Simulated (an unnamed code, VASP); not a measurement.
**CsH: VASP beside the unnamed code**

Wanted: the spread between two codes on one cell, functional and k mesh.

Main program and level: unnamed code; plane waves, with VASP 6.6.1 beside it; single point at PBEsol.

The database entry behind the starting cell differs from later determinations by our own check (0.1 to 0.3 % short, probably kX units), so it need not match the best structure at ambient conditions.

## (1) The structure

It takes space group Fm-3m (No. 225, cubic). The conventional cell has a = 6.376 Å, b = 6.376 Å, c = 6.376 Å, α = 90.00°, β = 90.00°, γ = 90.00°. Cs has 6 H at 3.19 Å nearest. Nearest to H lie 6 Cs at 3.19 Å. Farther neighbours are not listed.

## (2) the unnamed code: single point, PBEsol

The unnamed code runs on its default PAW (the set named soft_2) files.

A single point gives forces, pressure and levels at one fixed geometry, so differences don't come from the geometry; what else differs is listed under the comparison.

The input, input.yaml:

```yaml
crystal:
  lattice:
    - [0.0, 3.188, 3.188]
    - [3.188, 0.0, 3.188]
    - [3.188, 3.188, 0.0]
  atoms:
    - { symbol: Cs, position: [0.0, 0.0, 0.0] }
    - { symbol: H, position: [0.5, 0.5, 0.5] }
hamiltonian:
  xc: pbesol
  pseudopotentials: { kind: paw }
kpoints:
  mp_grid: { grid: [6, 6, 6] }
scf:
  occupations: { method: gaussian, width: 0.05 }
  n_extra_bands: 4
output:
  forces: true
  stress: true
  eigenvalues: true
```

Started as:

```bash
dft run input.yaml --threads 2 --pin off --max-ram 4608MiB --backend cpu --events-out ev --progress --plain --runs-dir out
```

Numbers of over 12 decimals in the logs are rounded to 6 here.

Output:

```text
scf.n_extra_bands = 4 over 5 filled bands (N_el = 10.0): the run solves 9 bands
Engine: dft, x86_64-unknown-linux-gnu
Pseudopotentials: kind: paw
Pseudopotential: Cs, paw, valence charge 9, recommended cutoff 420 eV (normal), Cs.paw
Pseudopotential: H, paw, valence charge 1, recommended cutoff 420 eV (normal), H.paw
Functional definition: PBEsol
  exchange = pbesol_x
  correlation = pbesol_c
Crystal: 2 atoms, lattice volume = 64.801 Å³
Basis set: ecut = 420 eV, 1243 PW (Γ), exchange–correlation on 64×64×64 points (8 copies of the dense FFT grid, shifted against one another)
Bands: 9, of which v1, the nominal top of the filled ones, is band 5 counted from 1 (4 counted from 0)
Symmetry: 48 space group operations
Space group: Fm-3m (ITA 225), of the structure as read, at distance tolerance 4.0e-5 Å
k-points: 16 of 216
Non-local potential: Cs, projectors of the file, l = 0: 3, l = 1: 2, l = 2: 2, l = 3: 2
Non-local potential: H, projectors of the file, l = 0: 2, l = 1: 1
PAW form: soft (Blöchl's): semilocal exchange-correlation on the pseudo side does not see the compensation charge
PAW frozen core: Cs, regenerated for the run's functional, and the local potential with it (the file was generated under x = pbe(κ = 0.804, μ = 0.219515), c = pbe(β = 0.066725))
PAW one-centre angular grid: Cs, 194 points (default); XC on 64 Gauss nodes
PAW one-centre angular grid: H, 110 points (default); XC on 64 Gauss nodes
Initial density: superposition of atomic densities (neutral atoms: chi_scale 0, normalization atom), corrected by the library's trained network
Initial wavefunctions: pseudopotential atomic-orbital guess
Functional: x = pbesol(κ = 0.804, μ = 0.123457), c = pbesol(β = 0.046)
SCF iter   1: F=—  HF=-5601.797598 eV  |F-HF|=—  |Δ(HF+E_count)|=         —  Δρ=4.34e-3  dr2=1.27e-2  ethr=1.77e-3  ⟨swp⟩=6.2  Hψ=1207  notcnv=0
preconditioner: auto → none  [insulator: Δε(μ)=2.025 eV  Ē_g=11.354 eV  σ=0.050 eV  W_gap=1.00  n_scr=14 (ndim 8)  ℏωp=13.0 eV  f_vac=0.018  D(μ)=0.00/eV (n_scr^D=0)  ε∞_Penn≈2.3]
SCF iter   2: F=—  HF=-5601.793539 eV  |F-HF|=—  |Δ(HF+E_count)|=   4.06e-3  Δρ=9.09e-4  dr2=4.63e-4  ethr=1.27e-4  ⟨swp⟩=1.9  Hψ=302  notcnv=0
SCF iter   3: F=—  HF=-5601.793481 eV  |F-HF|=—  |Δ(HF+E_count)|=   5.78e-5  Δρ=1.97e-4  dr2=1.79e-5  ethr=4.63e-6  ⟨swp⟩=1.9  Hψ=159  notcnv=0
SCF iter   4: F=—  HF=-5601.793487 eV  |F-HF|=—  |Δ(HF+E_count)|=   5.94e-6  Δρ=4.84e-5  dr2=8.05e-7  ethr=1.79e-7  ⟨swp⟩=2.1  Hψ=221  notcnv=0
iter 5 did not close the SCF: its close was put off for the readings that it lacked (scf_convergence_deferred on its scf_iter line)
SCF iter   5: F=-5601.793487 eV  HF=-5601.793487 eV  |F-HF|=1.32e-8  |Δ(HF+E_count)|=   4.22e-7  Δρ=6.38e-6  dr2=1.98e-8  ethr=8.05e-9  ⟨swp⟩=2.7  Hψ=222  notcnv=0
SCF iter   6: F=-5601.793487 eV  HF=-5601.793487 eV  |F-HF|=3.50e-10  |Δ(HF+E_count)|=   7.48e-9  Δρ=6.49e-7  dr2=2.36e-10  ethr=1.98e-10  ⟨swp⟩=2.2  Hψ=502  notcnv=0
SCF 1 converged in 6 iterations: F = -5601.793487 eV  dr2 = 2.36e-10
  greatest PAW one-centre occupation: 0.927 electrons in one spin orbital (limit 2), on the Cs atom at site 0 (counted from 0), in its partial waves of l = 0
SCF converged after 6 iterations
Free energy (F): -5601.793487 eV
Harris-Foulkes:  -5601.793487 eV  (|F-HF|=3.50e-10)
Internal energy: -5601.793487 eV  (E = F + TS)
E sigma→0 (E₀):  -5601.793487 eV
Fermi energy:    4.305877 eV
--- Per-component energies (eV) ---
  E_band       = -61.114302
  E_kinetic    = 154.916297
  E_local      = -265.802114  (includes V_loc(G=0)·N_el)
  E_nonlocal   = 32.392129
  E_hartree    = 88.541290
  E_xc         = -181.415954
  E_vxc        = -137.490224  (∫ρ·V_xc dr)
  E_paw        = -4983.883518  (= ΣΔE_a)
  E_vpaw       = -22.212079  (= ΣTr[D̂ρ^β])
  E_aug_tail   = -0.001048  (compensation charges beyond the density's cutoff)
  E_ewald      = -446.684729
  E_core_change = 0.144160  (= ΣΔE_core)
  E_smearing   = -0.000000  (= −TS)
  E_closure    = -0.000000  (closes the sum)
  Σ components = -5601.793487   (vs F -5601.793487, Δ=0.00e0)
--- Forces (eV/Å), atoms counted from 1 ---
  atom   1  Cs    -0.00000000     0.00000000    -0.00000000
  atom   2  H      0.00000000    -0.00000000    -0.00000000
  max |Σ_I F_I| component: 1.38e-30 eV/Å
--- Stress (GPa, compression-positive) ---
       -0.522660       0.000000       0.000000
        0.000000      -0.522660       0.000000
       -0.000000       0.000000      -0.522660
  P = ⅓ Tr σ = -0.5227 GPa (-5.227 kbar)
--- Band table (eV; the first three rows and the last of 16) ---
  k-point 0: bands = ["-18.2119", "-4.6491", "-4.6491", "-4.6491", "1.4557", "8.3717", "8.3717", "8.3717", "9.0464"]
  k-point 1: bands = ["-18.1926", "-4.8882", "-4.6731", "-4.6731", "1.8692", "7.4919", "8.5090", "8.5090", "8.8395"]
  k-point 2: bands = ["-18.1535", "-5.3086", "-4.7202", "-4.7202", "2.7191", "6.0755", "8.1550", "8.1550", "9.3934"]
  k-point 15: bands = ["-18.1086", "-5.2668", "-5.0434", "-4.9577", "2.3762", "6.7782", "7.9357", "8.7304", "11.4836"]
```

Elapsed: 0.61 s, on 2 threads of AMD EPYC 7B13 (Zen 3), shared host; peak memory 0.36 GiB; 0.97 s of CPU time.

The column dr2 measures how far the density is from self-consistency, as an energy; F and HF (Harris–Foulkes) agree once it is small.

The run ends at a pressure of -0.52 GPa.

## (3) VASP: single point, PBEsol

The same cell, functional, mesh and smearing now go to VASP, with its own data sets and cutoff.

Lines of VASP's logs that name or quote its potential files are left out.

The input, INCAR:

```
SYSTEM = CsH
PREC = Accurate
ENCUT = 400
EDIFF = 1E-05
NELM = 100
ISMEAR = 0
SIGMA = 0.05
LREAL = .FALSE.
ALGO = Normal
GGA = PS
NBANDS = 11
LORBIT = 11
LWAVE = .FALSE.
LCHARG = .FALSE.
KPAR = 4
```

The input, POSCAR:

```
CsH
1.0
    0.0000000000      3.1880000000      3.1880000000
    3.1880000000      0.0000000000      3.1880000000
    3.1880000000      3.1880000000      0.0000000000
Cs H
1 1
Direct
    0.0000000000      0.0000000000      0.0000000000
    0.5000000000      0.5000000000      0.5000000000
```

The input, KPOINTS:

```
Automatic mesh
0
Gamma
6 6 6
0 0 0
```

PAW data sets: Cs_sv and H (PBE family, release 64).

Started as:

```bash
mpirun -np 4 vasp_std
```

Output:

```text
[banner, memory and clock lines left out]
running    4 mpi-ranks, on    1 nodes
 distrk:  each k-point on    1 cores,    4 groups
 distr:  one band on    1 cores,    1 groups

 POSCAR found type information on POSCAR CsH
 POSCAR found :  2 types and       2 ions
|                                                                             |
|               ----> ADVICE to this user running VASP <----                  |
|                                                                             |
|     You enforced a specific xc type in the INCAR file but a different       |
|     [... a line on the potential file left out ...]
|     I HOPE YOU KNOW WHAT YOU ARE DOING!                                     |
|                                                                             |

 LDA part: xc-table for (Slater+PW92), standard interpolation
 POSCAR, INCAR and KPOINTS ok, starting setup
 FFT: planning ... GRIDC
 FFT: planning ... GRID_SOFT
 FFT: planning ... GRID
 WAVECAR not read
 entering main loop
       N       E                     dE             d eps       ncg     rms          rms(c)
DAV:   1     0.399493871770E+02    0.39949E+02   -0.36328E+03   352   0.618E+02
DAV:   2    -0.215737896995E+01   -0.42107E+02   -0.40339E+02   438   0.109E+02
DAV:   3    -0.528661673745E+01   -0.31292E+01   -0.31233E+01   427   0.333E+01
DAV:   4    -0.531367419311E+01   -0.27057E-01   -0.27055E-01   399   0.347E+00
DAV:   5    -0.531378690347E+01   -0.11271E-03   -0.11271E-03   445   0.234E-01    0.342E+00
DAV:   6    -0.469224820131E+01    0.62154E+00   -0.48941E-01   396   0.291E+00    0.143E+00
DAV:   7    -0.456692265821E+01    0.12533E+00   -0.54195E-01   382   0.269E+00    0.620E-01
DAV:   8    -0.458939347473E+01   -0.22471E-01   -0.64360E-02   364   0.112E+00    0.371E-01
DAV:   9    -0.458253583366E+01    0.68576E-02   -0.12996E-02   405   0.517E-01    0.395E-02
DAV:  10    -0.458286296818E+01   -0.32713E-03   -0.30513E-03   378   0.194E-01    0.351E-02
DAV:  11    -0.458294556728E+01   -0.82599E-04   -0.33443E-04   382   0.794E-02    0.243E-02
DAV:  12    -0.458292424312E+01    0.21324E-04   -0.69450E-05   419   0.386E-02    0.214E-03
DAV:  13    -0.458292540263E+01   -0.11595E-05   -0.78605E-06   334   0.114E-02
   1 F= -.45829254E+01 E0= -.45829254E+01  d E =-.449591E-17
```

Hardware: 4 MPI ranks of AMD EPYC 7R43 (Zen 3), shared host.

From OUTCAR (step 3):

```text
ion  position               nearest neighbor table
   1  0.000  0.000  0.000-
   2  0.500  0.500  0.500-

  LATTYP: Found a face centered cubic cell.
 ALAT       =     6.3760000000

 Subroutine GETGRP returns: Found 48 space group operations
 (whereof 48 operations were pure point group operations)

The static configuration has the point symmetry O_h .

 Found     16 irreducible k-points:

   k-points           NKPTS =     16   k-points in BZ     NKDIM =     16   number of bands    NBANDS=     11

   dimension x,y,z NGX =    30 NGY =   30 NGZ =   30
   dimension x,y,z NGXF=    60 NGYF=   60 NGZF=   60

   ENCUT  =  400.0 eV  29.40 Ry    5.42 a.u.   7.35  7.35  7.35*2*pi/ulx,y,z

   NELECT =      10.0000    total number of electrons

 k-points in reciprocal lattice and weights: Automatic mesh
   0.00000000  0.00000000  0.00000000       0.005
   0.16666667  0.00000000  0.00000000       0.037
   0.33333333  0.00000000  0.00000000       0.037
   0.50000000  0.00000000  0.00000000       0.019
   0.16666667  0.16666667  0.00000000       0.028
   0.33333333  0.16666667  0.00000000       0.111
   0.50000000  0.16666667  0.00000000       0.111
  -0.33333333  0.16666667  0.00000000       0.111
  -0.16666667  0.16666667  0.00000000       0.056
[...]
-0.33333333  0.33333333  0.16666667       0.111
  -0.33333333  0.50000000  0.16666667       0.056

 average (electrostatic) potential at core
       1 -50.7626       2 -32.5415

 E-fermi :   0.3479

 k-point     1 :       0.0000    0.0000    0.0000
  band No.  band energies     occupation
      1     -21.3955      2.00000
      2      -7.8363      2.00000
      3      -7.8363      2.00000
      4      -7.8363      2.00000
      5      -1.7281      2.00000
      6       5.1858      0.00000
      7       5.1858      0.00000
      8       5.1858      0.00000
      9       5.8634      0.00000
     10       6.9594      0.00000
    ...

 k-point     2 :       0.1667    0.0000    0.0000
  band No.  band energies     occupation
      1     -21.3761      2.00000
      2      -8.0753      2.00000
      3      -7.8602      2.00000
      4      -7.8602      2.00000
      5      -1.3130      2.00000
      6       4.3248      0.00000
      7       5.3315      0.00000
      8       5.3315      0.00000
      9       5.7015      0.00000
     10       6.5473      0.00000
    ...

 k-point     3 :       0.3333    0.0000    0.0000
  band No.  band energies     occupation
      1     -21.3370      2.00000
      2      -8.4957      2.00000
      3      -7.9072      2.00000
      4      -7.9072      2.00000
      5      -0.4579      2.00000
      6       2.8978      0.00000
      7       4.9754      0.00000
      8       4.9754      0.00000
      9       6.3087      0.00000
     10       7.2848      0.00000
    ...

  Total       -0.2389951     -0.2389951     -0.2389951      0.0000000      0.0000000     -0.0000000
  in kB       -5.9090081     -5.9090081     -5.9090081      0.0000000      0.0000000     -0.0000000
  external PRESSURE =      -5.9090081 kB  Pullay stress =       0.0000000 kB

  energy-cutoff  :      400.00
  volume of cell :       64.80
      direct lattice vectors                 reciprocal lattice vectors
     0.000000000  3.188000000  3.188000000    -0.156838143  0.156838143  0.156838143
     3.188000000  0.000000000  3.188000000     0.156838143 -0.156838143  0.156838143
     3.188000000  3.188000000  0.000000000     0.156838143  0.156838143 -0.156838143

 POSITION                                       TOTAL-FORCE (eV/Angst)
 -----------------------------------------------------------------------------------
      0.00000      0.00000      0.00000        -0.000000      0.000000      0.000000
      3.18800      3.18800      3.18800         0.000000     -0.000000     -0.000000
 -----------------------------------------------------------------------------------
    total drift:                               -0.000000      0.000000      0.000000

  FREE ENERGIE OF THE ION-ELECTRON SYSTEM (eV)
  ---------------------------------------------------
  free  energy   TOTEN  =        -4.5829254026 eV

  energy  without entropy=       -4.5829254026  energy(sigma->0) =       -4.58292540

 total charge
# of ion       s       p       d       tot
------------------------------------------
    1        1.857   4.683   0.035   6.575
    2        0.474   0.000   0.000   0.474
--------------------------------------------------
tot          2.331   4.683   0.035   7.050

[... 3 further parts left out ...]
```

The run ends at a pressure of -0.59 GPa.

## (4) Differences

Known differences besides the PAW data sets themselves: the cutoff is 420 eV in the unnamed code and 400 eV in VASP; the unnamed code makes its cores anew for this functional, VASP keeps those of its PBE data sets; VASP leaves aspherical gradient terms in its spheres out (LASPH is not set), the unnamed code keeps them. Total energies have different zeros and are not compared.

Both answers:

| quantity | unnamed code | VASP | difference |
| --- | --- | --- | --- |
| pressure (GPa) | -0.52 | -0.59 | +0.07 |
| gap on the k mesh (eV) | 2.146 | 2.126 | +0.020 |

The unnamed code's pressure holds a Pulay correction of 0.02 GPa; VASP's holds none.

## (5) Summary of results

```
difference in gap on the k mesh (single point, PBEsol) : 0.020 eV
```

What this shows: The difference in gap on the k mesh is 0.020 eV (single point, PBEsol), within the 0.08 eV picked in this series as the mark of a large difference. How closely two codes agree says nothing of how well the functional describes the real material.

[Lines on the potential files, build, host, timing and source positions are cut from VASP's logs without a mark.]

[Logs are printed without paths, hosts, clocks, repeated set-up lines and the standing remarks that a program may print on its own settings, such as how far it seeks lower states.]

[Hosts, paths, dates, database ids (printed as entryN), source tags and the programs' standing remarks are cut or masked in the printed files.]
